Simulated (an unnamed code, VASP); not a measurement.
# FeNi (Tetrataenite) in two plane-wave programs, part 2 of 2

Aim: how closely do two programs agree when they are given the same cell, functional and k mesh?  The cell comes out of the VASP series on this material, whose earlier steps may have relaxed, scaled or displaced it; both programs get it as it stands.

VASP 6.6.1 and the unnamed code.

So far: The structure; VASP: relaxation of cell and atoms, PBEsol.

### Step 3. The unnamed code: relaxation of cell and atoms, PBEsol

Level of this step: the unnamed code beside VASP: Kohn-Sham DFT, plane waves, PBEsol (unnamed code).

The unnamed code runs on its default PAW (the set named soft_2) files.

The same cell, functional, mesh and smearing now go to the unnamed code, which takes its cutoff from its data sets.

input.yaml reads:

```yaml
crystal:
  lattice:
    - [2.4673595699, 0.0, 0.0]
    - [0.0, 2.4673595699, 0.0]
    - [0.0, 0.0, 3.5330452222]
  atoms:
    - { symbol: Ni, position: [0.5, 0.5, 0.5], spin: 1.0 }
    - { symbol: Fe, position: [0.0, 0.0, 0.0], spin: 3.0 }
hamiltonian:
  xc: pbesol
  pseudopotentials: { kind: paw }
magnetization:
  spin_polarized: true
kpoints:
  mp_grid: { grid: [18, 18, 12] }
scf:
  occupations: { method: methfessel_paxton, width: 0.15 }
relax:
  f_tol: 0.01
  max_steps: 60
  cell: { stress_tol: 0.05 }
output:
  forces: true
  stress: true
```

On the command line:

```console
$ dft run input.yaml --threads 4 --pin off --max-ram 9216MiB --backend cpu --events-out ev --progress --plain --runs-dir out
```

Numbers of over 12 decimals in the logs are rounded to 6 here.

What it wrote:

```text
Engine: dft, aarch64-unknown-linux-gnu
Pseudopotentials: kind: paw
Pseudopotential: Ni, paw, valence charge 18, recommended cutoff 420 eV (normal), Ni.paw
Pseudopotential: Fe, paw, valence charge 16, recommended cutoff 420 eV (normal), Fe.paw
Functional definition: PBEsol
  exchange = pbesol_x
  correlation = pbesol_c
Crystal: 2 atoms, lattice volume = 21.509 Å³
Basis set: ecut = 420 eV, 395 PW (Γ), exchange–correlation on 36×36×48 points (8 copies of the dense FFT grid, shifted against one another)
Bands: 23, of which v1, the nominal top of the filled ones, is band 17 counted from 1 (16 counted from 0)
Symmetry: 16 space group operations
Space group: P4/mmm (ITA 123), of the structure as read, at distance tolerance 2.8e-5 Å
Magnetic group: BNS 123.339 (UNI 999), of the structure as read, at distance tolerance 2.8e-5 Å
k-points: 385 of 3888
Non-local potential: Ni, projectors of the file, l = 0: 3, l = 1: 2, l = 2: 3, l = 3: 1
Non-local potential: Fe, projectors of the file, l = 0: 3, l = 1: 2, l = 2: 3, l = 3: 1
PAW form: soft (Blöchl's): semilocal exchange-correlation on the pseudo side does not see the compensation charge
PAW frozen core: Ni, regenerated for the run's functional, and the local potential with it (the file was generated under x = pbe(κ = 0.804, μ = 0.219515), c = pbe(β = 0.066725))
PAW frozen core: Fe, regenerated for the run's functional, and the local potential with it (the file was generated under x = pbe(κ = 0.804, μ = 0.219515), c = pbe(β = 0.066725))
PAW one-centre angular grid: Ni, 590 points (default); XC on 64 Gauss nodes
PAW one-centre angular grid: Fe, 590 points (default); XC on 64 Gauss nodes
Initial density: superposition of atomic densities (chi_scale 0.1, normalization cell)
Starting moments: Σ|m| = 4 μB on 2 of 2 sites
Initial wavefunctions: pseudopotential atomic-orbital guess
Functional: x = pbesol(κ = 0.804, μ = 0.123457), c = pbesol(β = 0.046)
SCF iter   1: F=—  HF=-10253.324161 eV  |F-HF|=—  |Δ(HF+E_count)|=         —  Δρ=7.80e-2 (↑6.53e-2 ↓7.80e-2)  dr2=2.55e0  dr2_m=8.01e-2  M=3.456 μB ∫|m|=3.597 μB  β_m=0.30  ethr=3.10e-3  ⟨swp⟩=4.6  Hψ=63486  notcnv=0
Mixer restart at iter 1: flushing history
preconditioner: auto → none  [metal: Δε(μ)=0.007 eV  Ē_g=9.330 eV  σ=0.150 eV  W_gap=0.03  n_scr=6 (ndim 8)  ℏωp=34.0 eV  f_vac=0.000  D(μ)=1.61/eV (n_scr^D=20)  sad-step TF]
SCF iter   2: F=—  HF=-10252.515870 eV  |F-HF|=—  |Δ(HF+E_count)|=   8.08e-1  Δρ=3.20e-2 (↑1.94e-2 ↓3.20e-2)  dr2=3.04e-1  dr2_m=4.01e-2  M=3.442 μB ∫|m|=3.608 μB  β_m=0.33  ethr=3.10e-3  ⟨swp⟩=2.5  Hψ=33011  notcnv=0  defer=922
SCF iter   3: F=—  HF=-10253.069903 eV  |F-HF|=—  |Δ(HF+E_count)|=   5.54e-1  Δρ=1.98e-2 (↑1.98e-2 ↓1.53e-2)  dr2=1.36e-1  dr2_m=2.29e-2  M=3.401 μB ∫|m|=3.596 μB  β_m=0.31  ethr=8.93e-4  ⟨swp⟩=2.3  Hψ=29000  notcnv=0  defer=922
SCF iter   4: F=—  HF=-10253.312722 eV  |F-HF|=—  |Δ(HF+E_count)|=         —  Δρ=2.61e-2 (↑1.08e-2 ↓2.61e-2)  dr2=8.10e-2  dr2_m=4.46e-2  M=3.241 μB ∫|m|=3.431 μB  β_m=0.31  ethr=3.99e-4  ⟨swp⟩=2.2  Hψ=30601  notcnv=0  defer=889
Mixer restart at iter 4: flushing history
SCF iter   5: F=—  HF=-10253.586198 eV  |F-HF|=—  |Δ(HF+E_count)|=   2.73e-1  Δρ=1.18e-2 (↑1.09e-2 ↓1.18e-2)  dr2=3.46e-2  dr2_m=1.61e-2  M=3.235 μB ∫|m|=3.438 μB  β_m=0.32  ethr=2.38e-4  ⟨swp⟩=2.0  Hψ=28931  notcnv=0  defer=886
SCF iter   6: F=—  HF=-10253.716890 eV  |F-HF|=—  |Δ(HF+E_count)|=   1.31e-1  Δρ=1.91e-2 (↑7.05e-3 ↓1.91e-2)  dr2=6.49e-2  dr2_m=1.83e-2  M=3.203 μB ∫|m|=3.413 μB  β_m=0.09  ethr=1.02e-4  ⟨swp⟩=2.6  Hψ=33899  notcnv=0  defer=848
SCF iter   7: F=—  HF=-10253.784039 eV  |F-HF|=—  |Δ(HF+E_count)|=   6.71e-2  Δρ=9.93e-3 (↑4.66e-3 ↓9.93e-3)  dr2=6.22e-3  dr2_m=9.24e-3  M=3.202 μB ∫|m|=3.417 μB  β_m=0.26  ethr=1.02e-4  ⟨swp⟩=2.1  Hψ=27561  notcnv=0  defer=838
SCF iter   8: F=—  HF=-10253.911632 eV  |F-HF|=—  |Δ(HF+E_count)|=   1.28e-1  Δρ=3.93e-3 (↑2.39e-3 ↓3.93e-3)  dr2=1.78e-3  dr2_m=1.49e-3  M=3.179 μB ∫|m|=3.407 μB  β_m=0.30  ethr=1.83e-5  ⟨swp⟩=2.2  Hψ=31163  notcnv=0  defer=843
SCF iter   9: F=—  HF=-10253.939906 eV  |F-HF|=—  |Δ(HF+E_count)|=   2.83e-2  Δρ=6.09e-4 (↑4.42e-4 ↓6.09e-4)  dr2=9.51e-5  dr2_m=1.59e-5  M=3.155 μB ∫|m|=3.394 μB  β_m=0.29  ethr=5.24e-6  ⟨swp⟩=2.0  Hψ=36010  notcnv=0  defer=839
SCF iter  10: F=—  HF=-10253.940133 eV  |F-HF|=—  |Δ(HF+E_count)|=   2.27e-4  Δρ=2.65e-4 (↑2.12e-4 ↓2.65e-4)  dr2=3.49e-6  dr2_m=8.45e-6  M=3.156 μB ∫|m|=3.394 μB  β_m=0.65  ethr=2.80e-7  ⟨swp⟩=2.0  Hψ=25960  notcnv=0  defer=835
SCF iter  11: F=—  HF=-10253.933363 eV  |F-HF|=—  |Δ(HF+E_count)|=         —  Δρ=3.22e-4 (↑7.52e-5 ↓3.22e-4)  dr2=2.08e-5  dr2_m=4.14e-6  M=3.157 μB ∫|m|=3.395 μB  β_m=0.65  ethr=1.03e-8  ⟨swp⟩=2.0  Hψ=29878  notcnv=0  defer=835
Mixer restart at iter 11: flushing history
iteration 11: the input's own smearing fills from here on; a Gaussian of 0.15 eV has filled iterations ahead of it
SCF iter  12: F=—  HF=-10253.933417 eV  |F-HF|=—  |Δ(HF+E_count)|=   5.37e-5  S|Δr|=    0.00e0  Δρ=1.41e-3 (↑6.92e-4 ↓1.41e-3)  dr2=8.22e-4  dr2_m=2.63e-5  M=3.156 μB ∫|m|=3.395 μB  β_m=0.38  ethr=1.03e-8  ⟨swp⟩=2.4  Hψ=31360  notcnv=0  defer=835  recentre
SCF iter  13: F=—  HF=-10253.933367 eV  |F-HF|=—  |Δ(HF+E_count)|=   5.05e-5  S|Δr|=    0.00e0  Δρ=4.76e-4 (↑2.02e-4 ↓4.76e-4)  dr2=8.24e-5  dr2_m=6.40e-6  M=3.157 μB ∫|m|=3.396 μB  β_m=0.27  ethr=1.03e-8  ⟨swp⟩=2.4  Hψ=31366  notcnv=0  defer=835
SCF iter  14: F=—  HF=-10253.933361 eV  |F-HF|=—  |Δ(HF+E_count)|=   5.14e-6  S|Δr|=    0.00e0  Δρ=9.63e-5 (↑3.36e-5 ↓9.63e-5)  dr2=7.26e-7  dr2_m=7.37e-7  M=3.157 μB ∫|m|=3.396 μB  β_m=0.34  ethr=1.03e-8  ⟨swp⟩=2.1  Hψ=23988  notcnv=0  defer=835
SCF iter  15: F=—  HF=-10253.933362 eV  |F-HF|=—  |Δ(HF+E_count)|=   1.24e-7  S|Δr|=    0.00e0  Δρ=2.06e-5 (↑1.66e-5 ↓2.06e-5)  dr2=4.40e-8  dr2_m=5.20e-8  M=3.157 μB ∫|m|=3.396 μB  β_m=0.49  ethr=2.94e-10  ⟨swp⟩=3.0  Hψ=65414  notcnv=0
SCF iter  16: F=-10253.933362 eV  HF=-10253.933362 eV  |F-HF|=2.13e-9  |Δ(HF+E_count)|=   6.57e-9  S|Δr|=    0.00e0  Δρ=5.82e-6 (↑5.82e-6 ↓4.25e-6)  dr2=4.88e-9  dr2_m=3.05e-9  M=3.157 μB ∫|m|=3.396 μB  ethr=1.29e-10  ⟨swp⟩=3.6  Hψ=48773  notcnv=0
SCF 1 converged in 16 iterations: F = -10253.933362 eV  dr2 = 4.88e-9
  greatest PAW one-centre occupation: 1.002 electrons in one spin orbital (limit 2), on the Fe atom at site 1 (counted from 0), in its partial waves of l = 1
relax step   1: F+E_penalty+E_count = -10253.93336158 eV  Δ(F+E_penalty+E_count) = +0.000e0 eV  max|allowed force component| = 2.869e-29 eV/Å  Δτ_max = 0.0000 Å  P = +0.115 GPa  Ω = 21.509 Å³  (16 SCF iters, dr2 threshold 1.00e-7 eV, accepted)
[...]
relax step   2: F+E_penalty+E_count = -10253.93336187 eV  Δ(F+E_penalty+E_count) = -2.877e-7 eV  max|allowed force component| = 4.871e-29 eV/Å  Δτ_max = 0.0000 Å  P = +0.055 GPa  Ω = 21.515 Å³  energy of the carried Pulay correction = -3.157e-6 eV  (5 SCF iters, dr2 threshold 5.21e-8 eV, accepted)
[...]
relax step   3: F+E_penalty+E_count = -10253.93336005 eV  Δ(F+E_penalty+E_count) = +1.815e-6 eV  max|allowed force component| = 3.353e-30 eV/Å  Δτ_max = 0.0000 Å  P = +0.000 GPa  Ω = 21.520 Å³  energy of the carried Pulay correction = -6.047e-6 eV  (5 SCF iters, dr2 threshold 1.25e-8 eV, accepted)
[...]
relax step   4: F+E_penalty+E_count = -10253.93336421 eV  Δ(F+E_penalty+E_count) = -4.156e-6 eV  max|allowed force component| = 9.171e-30 eV/Å  Δτ_max = 0.0000 Å  P = +0.001 GPa  Ω = 21.520 Å³  stress off target by 2.78e-3 GPa  SCF on the basis re-selected at this cell (its energy is not comparable with the rows above)  (8 SCF iters)
basis re-selected at this cell: Δ(F+E_penalty+E_count) = -4.156e-6 eV, ΔP = +0.001 GPa vs the last step (what re-selecting the basis moved, of the pressure what is left beyond the Pulay correction that the steps carried, after the strain that the cell walked since its last selection, with what the two solves' SCF thresholds leave and, on support functions, any second-order correction that the steps lacked; it is no m [...]
SCF converged after 8 iterations
Stability not checked: this state was not tested for a lower state beside it, because cold or Methfessel-Paxton smearing, or corrected tetrahedra, fill the levels in a way that the test cannot read (fill_not_monotonic; see scf.lower_state_search)
Magnetization: 3.1577 μB (18.5788 up, 15.4212 down)
Absolute magnetization: 3.3975 μB (∫|ρ↑−ρ↓|, with the PAW one-centre terms)
Spin contamination: 0.0667 ħ² per cell (⟨S²⟩ above its minimum at these occupations)
Per-site moments (μB) at R_I (Å): [(0.683270, 1.017895), (2.537637, 1.017895)]
Free energy (F): -10253.933364 eV
Harris-Foulkes:  -10253.933364 eV  (|F-HF|=1.82e-12)
Internal energy: -10253.934073 eV  (E = F + TS)
E sigma→0 (E₀):  -10253.933542 eV
Entropy (-TS):   0.000709 eV (0.355 meV/atom)
Fermi energy:    19.069909 eV
--- Per-component energies (eV) ---
  E_band       = -474.649023
  E_kinetic    = 634.016432
  E_local      = -5434.394436  (includes V_loc(G=0)·N_el)
  E_nonlocal   = 855.437608
  E_hartree    = 2275.317833
  E_xc         = -202.313627
  E_vxc        = -261.710666  (∫ρ·V_xc dr)
  E_paw        = -2928.807227  (= ΣΔE_a)
  E_vpaw       = -818.634779  (= ΣTr[D̂ρ^β])
  E_aug_tail   = 0.001293  (compensation charges beyond the density's cutoff)
  E_ewald      = -5453.568441
  E_core_change = 0.376491  (= ΣΔE_core)
  E_smearing   = 0.000709  (= −TS)
  E_closure    = 0.000000  (closes the sum)
  Σ components = -10253.933364   (vs F -10253.933364, Δ=0.00e0)
--- Forces (eV/Å), atoms counted from 1 ---
  atom   1  Ni     0.00000000     0.00000000     0.00000000
  atom   2  Fe     0.00000000    -0.00000000     0.00000000
  max |Σ_I F_I| component: 1.95e-29 eV/Å
--- Stress (GPa, compression-positive) ---
        0.000273       0.000000       0.000000
        0.000000       0.000273       0.000000
        0.000000       0.000000       0.002777
  P = ⅓ Tr σ = 0.0011 GPa (0.011 kbar)
--- Relaxed structure (3 steps of the walk, 3 accepted, 1 SCFs on fresh bases) ---
  F+E_penalty+E_count = -10253.93336421 eV   max|allowed force component| = 9.171e-30 eV/Å   (the final SCF, on the basis selected at the relaxed cell)
  cell:  # Å, volume = 21.5201 Å³
    - [2.467624, 0, 0.0]
    - [0, 2.467624, 0.0]
    - [0.0, 0.0, 3.534155]
  atoms:
    - { symbol: Ni, position: [0.5, 0.5, 0.5] }
    - { symbol: Fe, position: [0.0, 0, 0.0] }
```

Elapsed: 28 s, on 4 threads of Arm Neoverse V1, shared host; peak memory 0.59 GiB.

### Step 4. Differences

Known differences besides the PAW data sets themselves: both relaxations stop at a tolerance, which leaves soft axes loose, and VASP keeps its plane-wave basis; the data sets hold 34 valence electrons in the unnamed code (default PAW (the set named soft_2) files) and 18 in VASP; the cutoff is 420 eV in the unnamed code and 450 eV in VASP; the unnamed code makes its cores anew for this functional, VASP keeps those of its PBE data sets; the unnamed code adds a Pulay correction to the stress that steers its cell, VASP none; site moments are counted in spheres of each program's own size. Total energies have different zeros and are not compared.

The two programs side by side:

| quantity | unnamed code | VASP | difference |
| --- | --- | --- | --- |
| volume (Å³) | 21.52 | 21.52 | +0.01 % |
| edge a after relaxation, in the typed setting (Å) | 2.468 | 2.467 | +0.00 % |
| edge c after relaxation, in the typed setting (Å) | 3.534 | 3.534 | +0.00 % |
| total moment (μB) | 3.16 | 3.16 | 0.00 |
| moment on Fe2 (μB) | 2.54 | 2.53 | +0.01 |
| moment on Ni1 (μB) | 0.68 | 0.61 | +0.07 |

The walks stopped with 0.00 GPa left in the unnamed code and -0.06 GPa in VASP; each walk ends within a tolerance, so the volume difference is uncertain by about these residues over the bulk modulus, most in soft cells.

### Step 5. Outcome

- difference in volume (relaxation of cell and atoms, PBEsol): 0.0088 %

What this shows: The difference in volume is 0.0088 % (relaxation of cell and atoms, PBEsol), within the 1.2 % picked in this series as the mark of a large difference, as far as the stopping tolerances let one tell. How closely two codes agree says nothing of how well the functional describes the real material.

[Lines on the potential files, build, host, timing and source positions are cut from VASP's logs without a mark.]

[Logs are printed without paths, hosts, clocks, repeated set-up lines and the standing remarks that a program may print on its own settings, such as how far it seeks lower states.]

[Hosts, paths, dates, database ids (printed as entryN), source tags and the programs' standing remarks are cut or masked in the printed files.]
